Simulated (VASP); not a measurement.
# CuPt (R-3m) in VASP: a series of runs

The runs below take CuPt through single point, with PBEsol.

Program: VASP 6.6.1. These are calculated values, not measurements. Logs are shortened: lines on timing, memory, paths and dates and some standing lists are left out, and cuts for length are marked.

**1. The cell of the first run**

It takes space group R-3m (No. 166, trigonal). Conventional cell: a = 2.596 Å, b = 2.596 Å, c = 12.123 Å, α = 90.00°, β = 90.00°, γ = 120.00°. Within 3.3 Å of Cu (site symmetry -3m) lie 6 Pt at 2.52 Å and 6 Cu at 2.60 Å. Pt (site symmetry -3m) has 6 Cu at 2.52 Å and 6 Pt at 2.60 Å within 3.3 Å.

**2. Single point, PBEsol (11.80 Å³/atom)**

File INCAR:

```
SYSTEM = CuPt
ALGO = Fast
EDIFF = 1E-6
ENCUT = 520
GGA = PS
ISIF = 2
ISMEAR = 0
LASPH = .TRUE.
LCHARG = .FALSE.
LREAL = .FALSE.
LWAVE = .FALSE.
NBANDS = 18
NELM = 100
PREC = Accurate
SIGMA = 0.1
```

File KPOINTS:

```
k-points
0
G
  18 18 18
  0 0 0
```

File POSCAR:

```
CuPt
1.0
    1.2981509795      0.7494878175      4.0410100852
   -1.2981509795      0.7494878175      4.0410100852
    0.0000000000     -1.4989756349      4.0410100852
Cu Pt
1 1
Direct
    0.0000000000      0.0000000000      0.0000000000
    0.5000000000      0.5000000000      0.5000000000
```

Potentials or basis: VASP PAW PBE potentials, release 64 (Cu, Pt).

Started as:

```
$ cat potpaw_PBE.64/Cu/POTCAR potpaw_PBE.64/Pt/POTCAR > POTCAR
$ mpirun -np 1 vasp_std > vasp.out
```

OUTCAR:

```text
SYSTEM = CuPt
   EDIFF = 1E-6
   ENCUT = 520
   GGA = PS
   ISIF = 2
   ISMEAR = 0
   LASPH = .TRUE.
   LREAL = .FALSE.
   NELM = 100
   PREC = Accurate

 ion  position               nearest neighbor table
   1  0.000  0.000  0.000-   2 2.52   2 2.52   2 2.52   2 2.52   2 2.52   2 2.52
   2  0.500  0.500  0.500-   1 2.52   1 2.52   1 2.52   1 2.52   1 2.52   1 2.52

  LATTYP: Found a trigonal (rhomboedric) cell.
 ALAT       =     4.3100684986
 COS(alpha) =     0.8185687629

  Lattice vectors:

 A1 = (   1.2981509795,   0.7494878175,   4.0410100852)
 A2 = (  -1.2981509795,   0.7494878175,   4.0410100852)
 A3 = (   0.0000000000,  -1.4989756349,   4.0410100852)

Analysis of symmetry for initial positions (statically):
=====================================================================
 Subroutine PRICEL returns:
 Original cell was already a primitive cell.

 Routine SETGRP: Setting up the symmetry group for a
 trigonal (rhombohedral) supercell.

 Subroutine GETGRP returns: Found 12 space group operations
 (whereof 12 operations were pure point group operations)
 out of a pool of 12 trial point group operations.

The static configuration has the point symmetry D_3d.

Analysis of symmetry for dynamics (positions and initial velocities):
=====================================================================
 Subroutine PRICEL returns:
 Original cell was already a primitive cell.

 Routine SETGRP: Setting up the symmetry group for a
 trigonal (rhombohedral) supercell.

 Subroutine GETGRP returns: Found 12 space group operations
 (whereof 12 operations were pure point group operations)
 out of a pool of 12 trial point group operations.

The dynamic configuration has the point symmetry D_3d.

 Subroutine INISYM returns: Found 12 space group operations
 (whereof 12 operations are pure point group operations),
 and found     1 'primitive' translations

----------------------------------------------------------------------------------------

                                     Primitive cell

  volume of cell :      23.5902

  direct lattice vectors                    reciprocal lattice vectors
     1.298150979  0.749487818  4.041010085     0.385163211  0.222374084  0.082487627
    -1.298150979  0.749487818  4.041010085    -0.385163211  0.222374084  0.082487627
     0.000000000 -1.498975635  4.041010085     0.000000000 -0.444748167  0.082487627

  length of vectors
     4.310068499  4.310068499  4.310068499     0.452332998  0.452332998  0.452332998

  position of ions in fractional coordinates (direct lattice)
     0.000000000  0.000000000  0.000000000
     0.500000000  0.500000000  0.500000000

  ion indices of the primitive-cell ions
   primitive index   ion index
                 1           1
                 2           2

----------------------------------------------------------------------------------------

 KPOINTS: k-points

Automatic generation of k-mesh.
 Grid dimensions read from file:
 generate k-points for:   18   18   18

 Generating k-lattice:

  Cartesian coordinates                     Fractional coordinates (reciprocal lattice)
     0.021397956  0.012354116  0.004582646     0.055555556  0.000000000  0.000000000
    -0.021397956  0.012354116  0.004582646     0.000000000  0.055555556  0.000000000
     0.000000000 -0.024708232  0.004582646     0.000000000  0.000000000  0.055555556

  Length of vectors
     0.025129611  0.025129611  0.025129611

  Shift w.r.t. Gamma in fractional coordinates (k-lattice)
     0.000000000  0.000000000  0.000000000

 Subroutine IBZKPT returns following result:
 ===========================================

 Found    580 irreducible k-points:

 Following reciprocal coordinates:
            Coordinates               Weight
  0.000000  0.000000  0.000000      1.000000
  0.055556  0.000000  0.000000      6.000000
  0.111111  0.000000  0.000000      6.000000
  0.166667 -0.000000  0.000000      6.000000
  0.222222 -0.000000  0.000000      6.000000
  0.277778  0.000000  0.000000      6.000000
[... 16 lines left out ...]
[... 52 lines left out ...]
      6       8.4545      2.00000
[... 10 lines left out ...]
     17      29.3955      0.00000
     18      32.1468      0.00000

 k-point     7 :       0.3333   -0.0000    0.0000
  band No.  band energies     occupation
      1       3.5483      2.00000
      2       5.2479      2.00000
      3       6.0503      2.00000
      4       7.3548      2.00000
      5       7.9523      2.00000
      6       8.3394      2.00000
[... 10 lines left out ...]
     17      28.8741      0.00000
     18      30.7332      0.00000

 k-point     8 :       0.3889    0.0000    0.0000
  band No.  band energies     occupation
      1       3.6913      2.00000
      2       5.2971      2.00000
      3       6.1951      2.00000
      4       7.6203      2.00000
      5       7.8042      2.00000
      6       8.2820      2.00000
[... 10 lines left out ...]
     17      28.4416      0.00000
     18      29.5023      0.00000
[... 229 lines left out ...]
     17      27.3185      0.00000
     18      29.2560      0.00000

 k-point    20 :      -0.4444    0.0556   -0.0000
  band No.  band energies     occupation
      1       3.7570      2.00000
      2       5.1941      2.00000
      3       6.8181      2.00000
      4       7.5112      2.00000
      5       7.6866      2.00000
      6       8.1706      2.00000
[... 10 lines left out ...]
     17      27.6649      0.00000
     18      29.2989      0.00000

 k-point    21 :      -0.3889    0.0556   -0.0000
  band No.  band energies     occupation
      1       3.7861      2.00000
      2       5.3085      2.00000
      3       6.3013      2.00000
      4       7.6207      2.00000
      5       7.8080      2.00000
      6       8.1310      2.00000
[... 10 lines left out ...]
     17      28.2820      0.00000
     18      29.7756      0.00000

 k-point    22 :      -0.3333    0.0556   -0.0000
  band No.  band energies     occupation
      1       3.7480      2.00000
      2       5.3989      2.00000
      3       5.8886      2.00000
      4       7.4794      2.00000
      5       7.9648      2.00000
      6       8.1138      2.00000
[... 10 lines left out ...]
     17      29.0954      0.00000
     18      30.4857      0.00000

 k-point    23 :      -0.2778    0.0556   -0.0000
  band No.  band energies     occupation
      1       3.3954      2.00000
      2       5.2640      2.00000
      3       6.0805      2.00000
      4       7.0327      2.00000
      5       8.0955      2.00000
      6       8.2168      2.00000
[... 10 lines left out ...]
     17      29.8766      0.00000
     18      31.4033      0.00000

 k-point    24 :      -0.2222    0.0556   -0.0000
  band No.  band energies     occupation
      1       2.7049      2.00000
      2       5.2536      2.00000
      3       6.4000      2.00000
      4       6.6586      2.00000
      5       8.2252      2.00000
      6       8.2784      2.00000
[... 10 lines left out ...]
     17      30.4575      0.00000
     18      31.7716      0.00000

 [... further k-points ...]

------------------------ aborting loop because EDIFF is reached ----------------------------------------

  FORCE on cell =-STRESS in cart. coord.  units (eV):
  Direction    XX          YY          ZZ          XY          YZ          ZX
  --------------------------------------------------------------------------------------
  -------------------------------------------------------------------------------------
  Total        6.0713681      6.0713681      6.1073297     -0.0000000      0.0000000      0.0000000
  in kB      412.3501709    412.3501709    414.7925828     -0.0000000      0.0000000      0.0000000
  external PRESSURE =     413.1643082 kB  Pullay stress =       0.0000000 kB

 VOLUME and BASIS-vectors are now :
 -----------------------------------------------------------------------------
  energy-cutoff  :      520.00
  volume of cell :       23.59
      direct lattice vectors                 reciprocal lattice vectors
     1.298150979  0.749487818  4.041010085     0.385163211  0.222374084  0.082487627
    -1.298150979  0.749487818  4.041010085    -0.385163211  0.222374084  0.082487627
     0.000000000 -1.498975635  4.041010085     0.000000000 -0.444748167  0.082487627

 POSITION                                       TOTAL-FORCE (eV/Angst)
 -----------------------------------------------------------------------------------
      0.00000      0.00000      0.00000        -0.000000      0.000000      0.000000
      0.00000      0.00000      6.06152         0.000000     -0.000000     -0.000000
 -----------------------------------------------------------------------------------
    total drift:                               -0.000000     -0.000000     -0.000000

  FREE ENERGIE OF THE ION-ELECTRON SYSTEM (eV)
  ---------------------------------------------------
  free  energy   TOTEN  =       -11.2206451959 eV

  energy  without entropy=      -11.2141395819  energy(sigma->0) =      -11.21739239
```

Wall time 3.3 min (1 thread of Intel Xeon 6975P-C (Granite Rapids), shared host); peak memory 0.41 GiB.

What came out:

- Free energy: -11.2206 eV
- Pressure: 41.3 GPa
- Band gap on the k mesh: zero (an odd number of electrons rules out a gap without spin polarisation)

Levels at points of the mesh, in eV from the Fermi level:
| k point | band 8 | band 9 | band 10 | band 11 | band 12 | band 13 | band 14 | band 15 |
| --- | --- | --- | --- | --- | --- | --- | --- | --- |
| (0.00, 0.00, 0.00) | -2.13 | -2.13 | -0.59 | -0.36 | -0.36 | 6.99 | 15.11 | 18.87 |
| (0.50, 0.00, 0.00) | -2.38 | -1.70 | 0.69 | 0.99 | 3.92 | 6.93 | 9.95 | 12.55 |
| (0.50, 0.50, 0.00) | -1.28 | -0.52 | -0.15 | 0.73 | 1.62 | 6.20 | 9.91 | 12.07 |
| (0.50, 0.50, 0.50) | -2.97 | -2.36 | -2.36 | -1.26 | -1.26 | 13.18 | 15.66 | 17.50 |

Caveat: the cell stands under pressure; the PAW data sets were made with another functional, which shifts forces and pressure a little; spin-orbit coupling is left out, which moves the levels of the heavy elements.

**3. Single point, PBEsol (12.20 Å³/atom)**

This run uses another cell than the first one, of 12.20 Å³/atom.

File INCAR:

```
SYSTEM = CuPt
PREC = Accurate
ENCUT = 520
EDIFF = 1E-7
ISMEAR = 0
SIGMA = 0.1
LREAL = .FALSE.
LASPH = .TRUE.
NELM = 60
ALGO = Fast
ISIF = 2
LWAVE = .FALSE.
LCHARG = .TRUE.
GGA = PS
LELF = .TRUE.
LVHAR = .TRUE.
NBANDS = 18
```

File KPOINTS:

```
Automatic mesh
0
G
  18 18 18
  0 0 0
```

File POSCAR:

```
CuPt
1.0
    1.3118303091      0.7573855821      4.0920764957
   -1.3118303091      0.7573855821      4.0920764957
    0.0000000000     -1.5147711642      4.0920764957
Cu Pt
1 1
Direct
    0.0000000000      0.0000000000      0.0000000000
    0.5000000000      0.5000000000      0.5000000000
```

Potentials or basis: VASP PAW PBE potentials, release 64 (Cu, Pt).

Started as:

```
$ cat potpaw_PBE.64/Cu/POTCAR potpaw_PBE.64/Pt/POTCAR > POTCAR
$ mpirun -np 1 vasp_std > vasp.out
```

Run time: 4.3 min. Hardware: 1 thread of Intel Xeon 6975P-C (Granite Rapids), shared host; peak memory 0.42 GiB.

The run converged. Its results:

* Free energy: -11.3923 eV
* Pressure: 28.1 GPa
* Band gap on the k mesh: zero (an odd number of electrons rules out a gap without spin polarisation)

Stress tensor (GPa, compression positive):
```
28.02  0.00  0.00
 0.00 28.02  0.00
 0.00  0.00 28.29
```

Levels at points of the mesh, in eV from the Fermi level:
| k point | band 9 | band 10 | band 11 | band 12 | band 13 | band 14 |
| --- | --- | --- | --- | --- | --- | --- |
| (0.00, 0.00, 0.00) | -2.03 | -0.50 | -0.35 | -0.35 | 6.69 | 15.20 |
| (0.50, 0.00, 0.00) | -1.62 | 0.64 | 0.99 | 3.79 | 6.80 | 9.65 |
| (0.50, 0.50, 0.00) | -0.51 | -0.15 | 0.68 | 1.66 | 5.96 | 9.56 |
| (0.50, 0.50, 0.50) | -2.24 | -2.24 | -1.20 | -1.20 | 12.99 | 15.72 |

Caveat: the cell stands under pressure; the PAW data sets were made with another functional, which shifts forces and pressure a little; spin-orbit coupling is left out, which moves the levels of the heavy elements.

**4. Single point, PBEsol (12.60 Å³/atom)**

This run uses another cell than the first one, of 12.60 Å³/atom.

File INCAR:

```
SYSTEM = CuPt
ALGO = Fast
EDIFF = 1E-7
ENCUT = 520
GGA = PS
ISIF = 2
ISMEAR = 0
LASPH = .True.
LCHARG = .False.
LREAL = .False.
LWAVE = .False.
NBANDS = 18
NELM = 60
PREC = Accurate
SIGMA = 0.1
```

File KPOINTS:

```
k-points
0
Gamma
  18 18 18
  0 0 0
```

File POSCAR:

```
CuPt
1.0
    1.3251567980      0.7650796341      4.1423900401
   -1.3251567980      0.7650796341      4.1423900401
    0.0000000000     -1.5301592681      4.1423900401
Cu Pt
1 1
Direct
    0.0000000000      0.0000000000      0.0000000000
    0.5000000000      0.5000000000      0.5000000000
```

Started as:

```
$ cat potpaw_PBE.64/Cu/POTCAR potpaw_PBE.64/Pt/POTCAR > POTCAR
$ mpirun -np 1 vasp_std > vasp.out
```

Run time: 7.7 min. Hardware: 1 thread of Intel Xeon 6975P-C (Granite Rapids), shared host; peak memory 0.45 GiB.

It converged, with:

```
Free energy            : -11.5036 eV
Pressure               : 16.7 GPa
Band gap on the k mesh : zero (an odd number of electrons rules out a gap without spin polarisation)
```

Stress tensor (GPa, compression positive):
```
16.60  0.00  0.00
 0.00 16.60  0.00
 0.00  0.00 16.86
```

Levels at points of the mesh, in eV from the Fermi level:
```
           k point  band 8  band 9  band 10  band 11  band 12  band 13  band 14  band 15
(0.00, 0.00, 0.00)   -1.94   -1.94    -0.41    -0.35    -0.35     6.41    15.27    18.74
(0.50, 0.00, 0.00)   -2.14   -1.54     0.60     0.98     3.68     6.68     9.36    12.23
(0.50, 0.50, 0.00)   -0.99   -0.50    -0.16     0.64     1.70     5.73     9.24    11.82
(0.50, 0.50, 0.50)   -2.68   -2.12    -2.12    -1.14    -1.14    12.79    15.77    16.62
```

Caveat: the cell stands under pressure; the PAW data sets were made with another functional, which shifts forces and pressure a little; spin-orbit coupling is left out, which moves the levels of the heavy elements.

**5. Single point, PBEsol (13.00 Å³/atom)**

This run uses another cell than the first one, of 13.00 Å³/atom.

File INCAR:

```
PREC = Accurate ; ENCUT = 520
EDIFF = 1E-6 ; ISMEAR = 0
SIGMA = 0.1 ; LREAL = F
LASPH = T ; NELM = 60
ALGO = Fast ; ISIF = 2
LWAVE = F ; LCHARG = T
GGA = PS ; LELF = T
LVHAR = T ; NBANDS = 18
```

File KPOINTS:

```
Automatic mesh
0
Gamma
  18 18 18
```

File POSCAR:

```
CuPt
1.0
    1.3378570364      0.7724121201      4.1938219936
   -1.3378570364      0.7724121201      4.1938219936
    0.0000000000     -1.5448242402      4.1938219936
Cu Pt
1 1
Direct
    0.0000000000      0.0000000000      0.0000000000
    0.5000000000      0.5000000000      0.5000000000
```

Started as:

```
$ cat potpaw_PBE.64/Cu/POTCAR potpaw_PBE.64/Pt/POTCAR > POTCAR
$ mpirun -np 1 vasp_std > vasp.out
```

It took 7.1 min on 1 thread of Intel Xeon 6975P-C (Granite Rapids), shared host; peak memory 0.46 GiB.

The run converged. Its results:

- Free energy: -11.5648 eV
- Pressure: 7.4 GPa
- Band gap on the k mesh: zero (an odd number of electrons rules out a gap without spin polarisation)

Stress tensor (GPa, compression positive):
```
7.32 0.00 0.00
0.00 7.32 0.00
0.00 0.00 7.42
```

Levels at points of the mesh, in eV from the Fermi level:
| k point | band 8 | band 9 | band 10 | band 11 | band 12 | band 13 | band 14 | band 15 |
| --- | --- | --- | --- | --- | --- | --- | --- | --- |
| (0.00, 0.00, 0.00) | -1.85 | -1.85 | -0.35 | -0.35 | -0.33 | 6.13 | 15.33 | 18.66 |
| (0.50, 0.00, 0.00) | -2.03 | -1.47 | 0.57 | 0.97 | 3.57 | 6.56 | 9.08 | 12.06 |
| (0.50, 0.50, 0.00) | -0.86 | -0.49 | -0.17 | 0.60 | 1.74 | 5.52 | 8.93 | 11.71 |
| (0.50, 0.50, 0.50) | -2.56 | -2.02 | -2.02 | -1.09 | -1.09 | 12.58 | 15.81 | 16.18 |

Caveat: the cell stands under pressure; the PAW data sets were made with another functional, which shifts forces and pressure a little; spin-orbit coupling is left out, which moves the levels of the heavy elements.

**6. Single point, PBEsol**

This run uses another cell than the first one, of 13.40 Å³/atom.

File INCAR:

```
PREC     = Accurate       # precision mode
ENCUT    = 520            # plane-wave cutoff, eV
EDIFF    = 1E-6           # SCF threshold, eV
ISMEAR   = 0              # smearing method
SIGMA    = 0.1            # smearing width, eV
LREAL    = False          # projectors in reciprocal space
LASPH    = True           # aspherical terms in the spheres
NELM     = 100            # most SCF steps
ALGO     = Fast           # electronic algorithm
ISIF     = 2              # what is computed and relaxed
LWAVE    = False          # write WAVECAR
LCHARG   = False          # write CHGCAR
GGA      = PS             # functional
NBANDS   = 18             # bands
```

File KPOINTS:

```
regular mesh
0
Gamma
  18 18 18
```

File POSCAR:

```
CuPt
1.0
    1.3507966390      0.7798828032      4.2410923581
   -1.3507966390      0.7798828032      4.2410923581
    0.0000000000     -1.5597656063      4.2410923581
Cu Pt
1 1
Direct
    0.0000000000      0.0000000000      0.0000000000
    0.5000000000      0.5000000000      0.5000000000
```

Potentials or basis: VASP PAW PBE potentials, release 64 (Cu, Pt).

Started as:

```
$ cat potpaw_PBE.64/Cu/POTCAR potpaw_PBE.64/Pt/POTCAR > POTCAR
$ mpirun -np 1 vasp_std > vasp.out
```

Wall time 6 min (1 thread of Intel Xeon 6975P-C (Granite Rapids), shared host); peak memory 0.46 GiB.

The run converged. Its results:

```
Free energy            : -11.5844 eV
Pressure               : -0.3 GPa
Band gap on the k mesh : zero (an odd number of electrons rules out a gap without spin polarisation)
```

Stress tensor (GPa, compression positive):
```
-0.37  0.00  0.00
 0.00 -0.37  0.00
 0.00  0.00 -0.17
```

Levels at points of the mesh, in eV from the Fermi level:
```csv
k point,band 8,band 9,band 10,band 11,band 12,band 13,band 14,band 15
"(0.00, 0.00, 0.00)",-1.78,-1.78,-0.34,-0.34,-0.25,5.89,15.38,18.57
"(0.50, 0.00, 0.00)",-1.94,-1.41,0.53,0.97,3.46,6.45,8.83,11.91
"(0.50, 0.50, 0.00)",-0.74,-0.48,-0.17,0.56,1.78,5.31,8.64,11.59
"(0.50, 0.50, 0.50)",-2.45,-1.93,-1.93,-1.04,-1.04,12.39,15.79,15.84
```

Caveat: the PAW data sets were made with another functional, which shifts forces and pressure a little; spin-orbit coupling is left out, which moves the levels of the heavy elements.

**7. The runs side by side**

| cell | further INCAR settings | gap on the mesh (eV) | pressure (GPa) |
| --- | --- | --- | --- |
| a = 4.310 Å, angles 35.1°, 2 atoms | ALGO = Fast; EDIFF = 1e-06; NBANDS = 18 | none | 41.3 |
| a = 4.363 Å, angles 35.0°, 2 atoms | ALGO = Fast; EDIFF = 1e-07; NBANDS = 18 | none | 28.1 |
| a = 4.416 Å, angles 34.9°, 2 atoms | ALGO = Fast; EDIFF = 1e-07; NBANDS = 18 | none | 16.7 |
| a = 4.469 Å, angles 34.8°, 2 atoms | ALGO = Fast; EDIFF = 1e-06; NBANDS = 18 | none | 7.4 |
| a = 4.519 Å, angles 34.8°, 2 atoms | ALGO = Fast; EDIFF = 1e-06; NBANDS = 18 | none | -0.3 |

Alike in all rows: task single point; level PBEsol; potentials or basis VASP PAW PBE potentials, release 64 (Cu, Pt); no spin polarisation; k mesh 18 × 18 × 18; cutoff (eV) 520; smearing gaussian 0.1 eV.

Caveats: the PAW data sets were made with another functional, which shifts forces and pressure a little; spin-orbit coupling is left out, which moves the levels of the heavy elements; the cell stands under pressure (at least some runs).

Total energies depend on the potentials used, so only differences within one code and one set of settings carry meaning.
